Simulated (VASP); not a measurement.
# ReSe2 (P-1) in VASP: single point with LDA

Aim: the single point of ReSe2 with LDA.

Program: VASP 6.6.1. These are calculated values, not measurements. Logs are shortened: lines on timing, memory, paths and dates and some standing lists are left out, and cuts for length are marked.

**1. The cell of the first run**

The typed cell holds 12 atoms: a = 6.532 Å, b = 6.657 Å, c = 6.662 Å, α = 91.92°, β = 105.00°, γ = 118.73°.

**2. Single point, LDA**

The input, INCAR:

```
PREC     = Accurate       # precision mode
ENCUT    = 520            # plane-wave cutoff, eV
EDIFF    = 1E-6           # SCF threshold, eV
ISMEAR   = -1             # smearing method
SIGMA    = 0.01           # smearing width, eV
LREAL    = F              # projectors in reciprocal space
LASPH    = T              # aspherical terms in the spheres
NELM     = 80             # most SCF steps
ALGO     = Normal         # electronic algorithm
ISIF     = 2              # what is computed and relaxed
LWAVE    = F              # write WAVECAR
LCHARG   = F              # write CHGCAR
NBANDS   = 50             # bands
```

The input, KPOINTS:

```
regular mesh
0
Gamma
  5 5 4
```

The input, POSCAR:

```
ReSe2
1.0
    6.5318706049      0.0078118501      0.0022212149
   -3.2063596349      5.8335131314      0.0043838242
   -1.7250955581     -1.2081236505      6.3202128780
Re Se
4 8
Direct
    0.0644530418      0.3168739605      0.4913381706
    0.9355469582      0.6831260395      0.5086618294
    0.4862061292      0.2903853378      0.4966217737
    0.5137938708      0.7096146622      0.5033782263
    0.2478938085      0.3831253324      0.2038288482
    0.7521061915      0.6168746676      0.7961711518
    0.7179014891      0.3360720650      0.2372674114
    0.2820985109      0.6639279350      0.7627325886
    0.2247989249      0.1076272264      0.7233521609
    0.7752010751      0.8923727736      0.2766478391
    0.7556265565      0.1368119968      0.6959636247
    0.2443734435      0.8631880032      0.3040363753
```

Potentials or basis: VASP PAW LDA potentials, release 64 (Re, Se).

On the command line:

```bash
> cat potpaw_LDA.64/Re/POTCAR potpaw_LDA.64/Se/POTCAR > POTCAR
> mpirun -np 1 vasp_std > vasp.out
```

OUTCAR:

```text
PREC = Accurate
   ENCUT = 520
   EDIFF = 1E-6
   ISMEAR = -1
   LREAL = F
   LASPH = T
   NELM = 80
   ISIF = 2

 ion  position               nearest neighbor table
   1  0.064  0.317  0.491-   8 2.42   5 2.46   9 2.48   7 2.51  11 2.56  10 2.61   4 2.82   3 2.84
                             2 2.94
   2  0.936  0.683  0.509-   7 2.42   6 2.46  10 2.48   8 2.51  12 2.56   9 2.61   3 2.82   4 2.84
                             1 2.94
   3  0.486  0.290  0.497-   6 2.45   5 2.46   9 2.48   7 2.51  11 2.55  12 2.57   4 2.71   2 2.82
                             1 2.84
   4  0.514  0.710  0.503-   5 2.45   6 2.46  10 2.48   8 2.51  12 2.55  11 2.57   3 2.71   1 2.82
                             2 2.84
   5  0.248  0.383  0.204-   4 2.45   1 2.46   3 2.46
   6  0.752  0.617  0.796-   3 2.45   2 2.46   4 2.46
   7  0.718  0.336  0.237-   2 2.42   1 2.51   3 2.51
   8  0.282  0.664  0.763-   1 2.42   2 2.51   4 2.51
   9  0.225  0.108  0.723-   1 2.48   3 2.48   2 2.61
  10  0.775  0.892  0.277-   2 2.48   4 2.48   1 2.61
  11  0.756  0.137  0.696-   3 2.55   1 2.56   4 2.57
  12  0.244  0.863  0.304-   4 2.55   2 2.56   3 2.57

  LATTYP: Found a triclinic cell.
 ALAT       =     6.6618772326
 B/A-ratio  =     1.9668944201
 C/A-ratio  =     0.9804857439
 COS(alpha) =     0.0088743970
 COS(beta)  =     0.2588444357
 COS(gamma) =     0.8707455458

  Lattice vectors:

 A1 = (  -1.7250955581,  -1.2081236505,   6.3202128780)
 A2 = (  -0.1246801462,   3.4250776805,  12.6470307951)
 A3 = (  -6.5318706049,  -0.0078118501,  -0.0022212149)

Analysis of symmetry for initial positions (statically):
=====================================================================
 Subroutine PRICEL returns:
 Original cell was already a primitive cell.

 Routine SETGRP: Setting up the symmetry group for a
 triclinic supercell.

 Subroutine GETGRP returns: Found  2 space group operations
 (whereof  2 operations were pure point group operations)
 out of a pool of  2 trial point group operations.

The static configuration has the point symmetry S_2 .

Analysis of symmetry for dynamics (positions and initial velocities):
=====================================================================
 Subroutine PRICEL returns:
 Original cell was already a primitive cell.

 Routine SETGRP: Setting up the symmetry group for a
[... 128 lines left out ...]
   EDIFFG = 0.1E-04   stopping-criterion for IOM
   NSW    =      0    number of steps for IOM
   IBRION =     -1    ionic relax: 0-MD 1-quasi-New 2-CG
   NFREE  =      0    steps in history (QN), initial steepest desc. (CG)
   ISIF   =      2    stress and relaxation
   ISYM   =      2    0-nonsym 1-usesym 2-fastsym
   POTIM  = 0.5000    time-step for ionic-motion
   TEBEG  =    0.0;   TEEND  =   0.0 temperature during run
   PSTRESS=    0.0 pullay stress
   NELECT =      76.0000    total number of electrons
   NUPDOWN=      -1.0000    fix difference up-down
   EMIN   =  10.00;   EMAX   =-10.00  energy-range for DOS
   EFERMI =   0.00;   METHOD = LEGACY
   ISMEAR =    -1;   SIGMA  =   0.01  broadening in eV -4-tet -1-fermi 0-gaus
   EFERMI_NEDOS =   21; number of points for ismear=-14 and -15
   IALGO  =     38    algorithm
   IMIX   =      4    mixing-type and parameters
     AMIX     =   0.40;   BMIX     =  1.00
     AMIX_MAG =   1.60;   BMIX_MAG =  1.00
  volume/ion in A,a.u.               =      20.09       135.56
  Fermi-wavevector in a.u.,A,eV,Ry     =   1.114239  2.105607 16.892025  1.241529
  Thomas-Fermi vector in A             =   2.250832
   LORBIT       =      0    0 simple, 1 ext, 2 COOP (PROOUT), +10 PAW based schemes
   GGA     = CA    functional components
   LHFCALC =     F    Hartree Fock is set to
   AEXX    =    0.0000 exact exchange contribution
   IVDW    =     0    specifies the selected vdW correction
   LEPSILON=     F    determine dielectric tensor
   LRPA    =     F    only Hartree local field effects (RPA)
 non-spin polarized calculation
  energy-cutoff  :      520.00
  volume of cell :      241.05
 maximum number of plane-waves:      6511
 NGX is ok and might be reduce to    50
   NGX = 25   NGY = 25   NGZ = 25

 number of electron      75.9999998 magnetization

 Free energy of the ion-electron system (eV)
  ---------------------------------------------------
  ext. energy  EPLUGINS =         0.00000000
  ---------------------------------------------------
  free energy    TOTEN  =       -93.34176903 eV

  energy without entropy =      -93.34176903  energy(sigma->0) =      -93.34176903

 E-fermi :   5.4105     XC(G=0): -10.8684

 val. band max:        5.1775795409   @ k =  -0.0000  -0.2000   0.2500
 cond. band min:       6.1664957087   @ k =   0.2000   0.4000   0.2500
 fundamental gap:      0.9889161678
 Fermi energy:         5.4104563367

 k-point     1 :       0.0000    0.0000    0.0000
  band No.  band energies     occupation
      1     -10.1676      2.00000
      2      -8.6426      2.00000
      3      -8.2204      2.00000
      4      -8.1981      2.00000
      5      -7.9455      2.00000
      6      -7.7962      2.00000
[... 1261 lines left out ...]
     49       8.8182      0.00000
     50       8.9880      0.00000

 [... further k-points ...]
[... 5 lines left out ...]
  --------------------------------------------------------------------------------------
  -------------------------------------------------------------------------------------
  Total        1.4587193      1.4729086      1.4055564      0.0226466     -0.0520044     -0.0033270
  in kB        9.6957062      9.7900188      9.3423473      0.1505259     -0.3456589     -0.0221134
  external PRESSURE =       9.6093574 kB  Pullay stress =       0.0000000 kB

 VOLUME and BASIS-vectors are now :
 -----------------------------------------------------------------------------
  energy-cutoff  :      520.00
  volume of cell :      241.05
      direct lattice vectors                 reciprocal lattice vectors
     6.531870605  0.007811850  0.002221215     0.152975332  0.084038632  0.057818642
    -3.206359635  5.833513131  0.004383824    -0.000215958  0.171280028  0.032681637
    -1.725095558 -1.208123650  6.320212878    -0.000053613 -0.000148338  0.158179530

 POSITION                                       TOTAL-FORCE (eV/Angst)
 -----------------------------------------------------------------------------------
     -1.44262      1.25539      3.10689        -0.022066     -0.023299     -0.011743
      3.04303      3.37781      3.21992         0.022066      0.023299      0.011743
      1.38804      1.09778      3.14111         0.013446     -0.050627     -0.005785
      0.21238      3.53542      3.18571        -0.013446      0.050627      0.005785
      0.03915      1.99065      1.29047        -0.001770      0.004275     -0.160662
      1.56127      2.64255      5.03635         0.001770     -0.004275      0.160662
      3.20236      1.67944      1.50265         0.003482     -0.033553     -0.127980
     -1.60195      2.95376      4.82417        -0.003482      0.033553      0.127980
     -0.12459     -0.24430      4.57271        -0.003275     -0.044355      0.092512
      1.72500      4.87750      1.75411         0.003275      0.044355     -0.092512
      3.29638     -0.03681      4.40092         0.002070     -0.010277      0.067545
     -1.69597      4.67001      1.92590        -0.002070      0.010277     -0.067545
 -----------------------------------------------------------------------------------
    total drift:                                0.000000      0.000000     -0.000000

  FREE ENERGIE OF THE ION-ELECTRON SYSTEM (eV)
  ---------------------------------------------------
  free  energy   TOTEN  =       -93.3417690303 eV

  energy  without entropy=      -93.3417690303  energy(sigma->0) =      -93.34176903
```

stdout:

```text
POSCAR found type information on POSCAR ReSe
 POSCAR found :  2 types and      12 ions
 scaLAPACK will be used
 LDA part: xc-table for (Slater(with rela. corr.)+CA(PZ))
 , standard interpolation
 POSCAR, INCAR and KPOINTS ok, starting setup
 FFT: planning ... GRIDC
 FFT: planning ... GRID_SOFT
 FFT: planning ... GRID
 WAVECAR not read
 entering main loop
```

Run time: 20 min. Hardware: 1 thread of Intel Xeon Platinum 8259CL at 2.50GHz (Skylake/Cascade Lake), shared host; peak memory 0.58 GiB.

Results:

```yaml
Free_energy: -93.3418 eV
Pressure: 1.0 GPa
Largest_force: 0.161 eV/Å
Band_gap_on_the_k_mesh: 0.99 eV (least direct gap 1.04 eV)
```

Forces on the atoms (eV/Å):
```
Re  -0.022 -0.023 -0.012
Re   0.022  0.023  0.012
Re   0.013 -0.051 -0.006
Re  -0.013  0.051  0.006
Se  -0.002  0.004 -0.161
Se   0.002 -0.004  0.161
Se   0.003 -0.034 -0.128
Se  -0.003  0.034  0.128
Se  -0.003 -0.044  0.093
Se   0.003  0.044 -0.093
Se   0.002 -0.010  0.068
Se  -0.002  0.010 -0.068
```

Caveat: spin-orbit coupling is left out, which moves the levels of the heavy elements. A k mesh can miss the band edges.
